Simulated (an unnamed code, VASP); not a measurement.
## Cross-check of V between VASP and the unnamed code

Aim: how closely do two programs agree when they are given the same cell, functional and k mesh? The cell is taken from a series of VASP runs on this material, whose earlier steps may have relaxed, scaled or displaced it; both programs get it as it stands.

Method: plane waves, with VASP 6.6.1 beside it; relaxation of cell and atoms at r2SCAN and zone-centre phonons at r2SCAN, in the unnamed code.

**1. Set-up**

It takes space group Im-3m (No. 229, cubic). Conventional cell: a = 2.980 Å, b = 2.980 Å, c = 2.980 Å, α = 90.00°, β = 90.00°, γ = 90.00°. V has 8 V at 2.58 Å nearest.

Coordinates:

```xyz
1
Lattice="-1.4902 1.4902 1.4902 1.4902 -1.4902 1.4902 1.4902 1.4902 -1.4902" Properties=species:S:1:pos:R:3 pbc="T T T"
V     0.0000    0.0000    0.0000
```

**2. VASP: relaxation of cell and atoms, r2SCAN**

The relaxed volume is the usual yardstick between codes: its relative difference is about their pressure difference at one cell divided by the bulk modulus.

Lines of VASP's logs that name or quote its potential files are left out.

Input file INCAR:

```
SYSTEM = V
PREC = Accurate
ENCUT = 400
EDIFF = 1E-06
NELM = 100
ISMEAR = 1
SIGMA = 0.2
LREAL = .FALSE.
ALGO = Normal
METAGGA = R2SCAN
LASPH = .TRUE.
NBANDS = 13
ISPIN = 2
MAGMOM = -0
LMAXMIX = 4
LORBIT = 11
LWAVE = .FALSE.
LCHARG = .FALSE.
KPAR = 4
IBRION = 2
NSW = 60
ISIF = 3
EDIFFG = -0.01
```

Input file POSCAR:

```
V
1.0
   -1.4901859777      1.4901859777      1.4901859777
    1.4901859777     -1.4901859777      1.4901859777
    1.4901859777      1.4901859777     -1.4901859777
V
1
Direct
    0.0000000000      0.0000000000      0.0000000000
```

Input file KPOINTS:

```
Automatic mesh
0
Gamma
12 12 12
0 0 0
```

The projector-augmented-wave data sets are V_sv (PBE family, release 64).

The run is started by

```sh
$ mpirun -np 4 vasp_std
```

Numbers of over 12 decimals in the logs are rounded to 6 here.

What it wrote:

```text
[banner, memory and clock lines left out]
running    4 mpi-ranks, on    1 nodes
 distrk:  each k-point on    1 cores,    4 groups
 distr:  one band on    1 cores,    1 groups

 POSCAR found type information on POSCAR V
 POSCAR found :  1 types and       1 ions
|                                                                             |
|               ----> ADVICE to this user running VASP <----                  |
|                                                                             |
|     You enforced a specific xc type in the INCAR file but a different       |
|     [... a line on the potential file left out ...]
|     I HOPE YOU KNOW WHAT YOU ARE DOING!                                     |
|                                                                             |

 LDA part: xc-table for (None), standard interpolation
 POSCAR, INCAR and KPOINTS ok, starting setup
 FFT: planning ... GRIDC
 FFT: planning ... GRID_SOFT
 FFT: planning ... GRID
 WAVECAR not read
 entering main loop
       N       E                     dE             d eps       ncg     rms          rms(c)
DAV:   1     0.724679531990E+02    0.72468E+02   -0.60984E+03  3765   0.933E+02
DAV:   2    -0.176913575873E+02   -0.90159E+02   -0.87373E+02  3894   0.290E+02
DAV:   3    -0.188594927574E+02   -0.11681E+01   -0.11666E+01  4054   0.382E+01
DAV:   4    -0.188648773808E+02   -0.53846E-02   -0.53845E-02  4179   0.270E+00
DAV:   5    -0.188649319310E+02   -0.54550E-04   -0.54549E-04  4119   0.257E-01    0.231E+01
DAV:   6    -0.141031981428E+02    0.47617E+01   -0.56593E+00  3879   0.408E+01    0.194E+00
DAV:   7    -0.141248610107E+02   -0.21663E-01   -0.69176E-02  3844   0.359E+00    0.101E+00
DAV:   8    -0.141283220628E+02   -0.34611E-02   -0.15875E-02  4014   0.145E+00    0.330E-01
DAV:   9    -0.141279919077E+02    0.33016E-03   -0.65782E-04  3879   0.399E-01    0.911E-02
DAV:  10    -0.141281060090E+02   -0.11410E-03   -0.30861E-04  3839   0.207E-01    0.628E-02
DAV:  11    -0.141280935278E+02    0.12481E-04   -0.33337E-05  4009   0.938E-02    0.108E-02
DAV:  12    -0.141280962919E+02   -0.27641E-05   -0.10542E-06  3012   0.133E-02    0.480E-03
DAV:  13    -0.141280976096E+02   -0.13177E-05   -0.85315E-08  1907   0.363E-03    0.389E-03
DAV:  14    -0.141280989482E+02   -0.13386E-05   -0.12410E-07  1917   0.508E-03    0.127E-03
DAV:  15    -0.141280991010E+02   -0.15277E-06   -0.14095E-08  1877   0.186E-03
   1 F= -.14128099E+02 E0= -.14127441E+02  d E =-.141281E+02  mag=     0.0001
 curvature:   0.00 expect dE= 0.000E+00 dE for cont linesearch  0.000E+00
 trial: gam= 0.00000 g(F)=  0.608E-63 g(S)=  0.773E-05 ort = 0.000E+00 (trialstep = 0.100E+01)
 search vector abs. value=  0.773E-05
 reached required accuracy - stopping structural energy minimisation
```

Parts of OUTCAR (step 2):

```text
ion  position               nearest neighbor table
   1  0.000  0.000  0.000-

  LATTYP: Found a body centered cubic cell.
 ALAT       =     2.9803719554

 Subroutine GETGRP returns: Found 48 space group operations
 (whereof 48 operations were pure point group operations)

The static configuration has the point symmetry O_h .

 Found     72 irreducible k-points:

   k-points           NKPTS =     72   k-points in BZ     NKDIM =     72   number of bands    NBANDS=     13

   dimension x,y,z NGX =    18 NGY =   18 NGZ =   18
   dimension x,y,z NGXF=    36 NGYF=   36 NGZF=   36

   ENCUT  =  400.0 eV  29.40 Ry    5.42 a.u.   4.21  4.21  4.21*2*pi/ulx,y,z

   NELECT =      13.0000    total number of electrons

 k-points in reciprocal lattice and weights: Automatic mesh
   0.00000000  0.00000000  0.00000000       0.001
   0.08333333  0.00000000  0.00000000       0.007
   0.16666667  0.00000000  0.00000000       0.007
   0.25000000  0.00000000  0.00000000       0.007
   0.33333333  0.00000000  0.00000000       0.007
   0.41666667  0.00000000  0.00000000       0.007
   0.50000000  0.00000000  0.00000000       0.003
   0.08333333  0.08333333  0.00000000       0.014
   0.16666667  0.08333333 -0.00000000       0.028
[...]
0.50000000  0.50000000  0.41666667       0.007
   0.50000000  0.50000000  0.50000000       0.001

 average (electrostatic) potential at core
       1 -74.7807

 E-fermi :   9.8780

 spin component 1
 k-point     1 :       0.0000    0.0000    0.0000
  band No.  band energies     occupation
      1     -56.4004      1.00000
      2     -28.5280      1.00000
      3     -28.5279      1.00000
      4     -28.5279      1.00000
      5       2.7837      1.00000
      6      10.3771     -0.00118
      7      10.3773     -0.00118
      8      10.3773     -0.00118
      9      12.6039     -0.00000
     10      12.6039     -0.00000
    ...

 k-point     2 :       0.0833    0.0000    0.0000
  band No.  band energies     occupation
      1     -56.3860      1.00000
      2     -28.5979      1.00000
      3     -28.5490      1.00000
      4     -28.5285      1.00000
      5       3.0807      1.00000
      6      10.2488     -0.01244
      7      10.3426     -0.00246
      8      10.5866     -0.00000
      9      12.4606     -0.00000
     10      12.6116     -0.00000
    ...

 k-point     3 :       0.1667    0.0000    0.0000
  band No.  band energies     occupation
      1     -56.3458      1.00000
      2     -28.7848      1.00000
      3     -28.6055      1.00000
      4     -28.5303      1.00000
      5       3.9139      1.00000
      6       9.9121      0.35822
      7      10.1666     -0.03009
      8      11.1874     -0.00000
      9      12.2361     -0.00000
     10      12.6453     -0.00000
    ...

 k-point     4 :       0.2500    0.0000    0.0000
  band No.  band energies     occupation
    ...
      3     -28.6822      1.00000
      4     -28.5325      1.00000
      5       5.0731      1.00000
      6       9.4825      1.00860
      7       9.8758      0.50954
      8      12.0819     -0.00000
      9      12.2309     -0.00000
     10      12.7214     -0.00000
     11      26.8185      0.00000
     12      29.3309      0.00000
    ...

 k-point     5 :       0.3333    0.0000    0.0000
  band No.  band energies     occupation
    ...
      2     -29.2808      1.00000
      3     -28.7585      1.00000
      4     -28.5351      1.00000
      5       6.0750      1.00000
      6       9.0820      1.00000
      7       9.9823      0.11832
      8      12.4021     -0.00000
      9      12.8350     -0.00000
     10      13.0919     -0.00000
     11      24.0887      0.00000
    ...

 k-point     6 :       0.4167    0.0000    0.0000
  band No.  band energies     occupation
    ...
      2     -29.4561      1.00000
      3     -28.8134      1.00000
      4     -28.5366      1.00000
      5       6.4484      1.00000
      6       8.8053      1.00000
      7      10.8378     -0.00000
      8      12.5565     -0.00000
      9      12.9466     -0.00000
     10      13.9362      0.00000
     11      21.7325      0.00000
    ...

  Total       -0.0073089     -0.0073089     -0.0073089     -0.0000000     -0.0000000      0.0000000
  in kB       -0.8846731     -0.8846731     -0.8846731     -0.0000000     -0.0000000      0.0000000
  external PRESSURE =      -0.8846731 kB  Pullay stress =       0.0000000 kB

  energy-cutoff  :      400.00
  volume of cell :       13.24
      direct lattice vectors                 reciprocal lattice vectors
    -1.490185978  1.490185978  1.490185978     0.000000000  0.335528590  0.335528590
     1.490185978 -1.490185978  1.490185978     0.335528590  0.000000000  0.335528590
     1.490185978  1.490185978 -1.490185978     0.335528590  0.335528590  0.000000000

 POSITION                                       TOTAL-FORCE (eV/Angst)
 -----------------------------------------------------------------------------------
      0.00000      0.00000      0.00000        -0.000000     -0.000000     -0.000000
 -----------------------------------------------------------------------------------
    total drift:                                0.000000      0.000000     -0.000000

  FREE ENERGIE OF THE ION-ELECTRON SYSTEM (eV)
  ---------------------------------------------------
  free  energy   TOTEN  =       -14.1280991010 eV

  energy  without entropy=      -14.1261258853  energy(sigma->0) =      -14.12744136

 reached required accuracy - stopping structural energy minimisation

 total charge
# of ion       s       p       d       tot
------------------------------------------
    1        2.344   6.242   3.067  11.652

 magnetization (x)
# of ion       s       p       d       tot
------------------------------------------
    1        0.000   0.000   0.000   0.000

[... 6 further parts left out ...]
```

CONTCAR:

```
V
   1.00000000000000
    -1.4901859776999999    1.4901859776999999    1.4901859776999999
     1.4901859776999999   -1.4901859776999999    1.4901859776999999
     1.4901859776999999    1.4901859776999999   -1.4901859776999999
  V
     1
Direct
     0.0000000000000000    0.0000000000000000    0.0000000000000000
```

This run allows spin, but its moments start at zero, where symmetry between the spins tends to hold them, although V can carry a moment. Its electron count is odd, so without a moment it is a metal by construction.

[end of part 1 of 2]

[Lines on the potential files, build, host, timing and source positions are cut from VASP's logs without a mark.]

[Logs are printed without paths, hosts, clocks, repeated set-up lines and the standing remarks that a program may print on its own settings, such as how far it seeks lower states.]

[Hosts, paths, dates, database ids (printed as entryN), source tags and the programs' standing remarks are cut or masked in the printed files.]
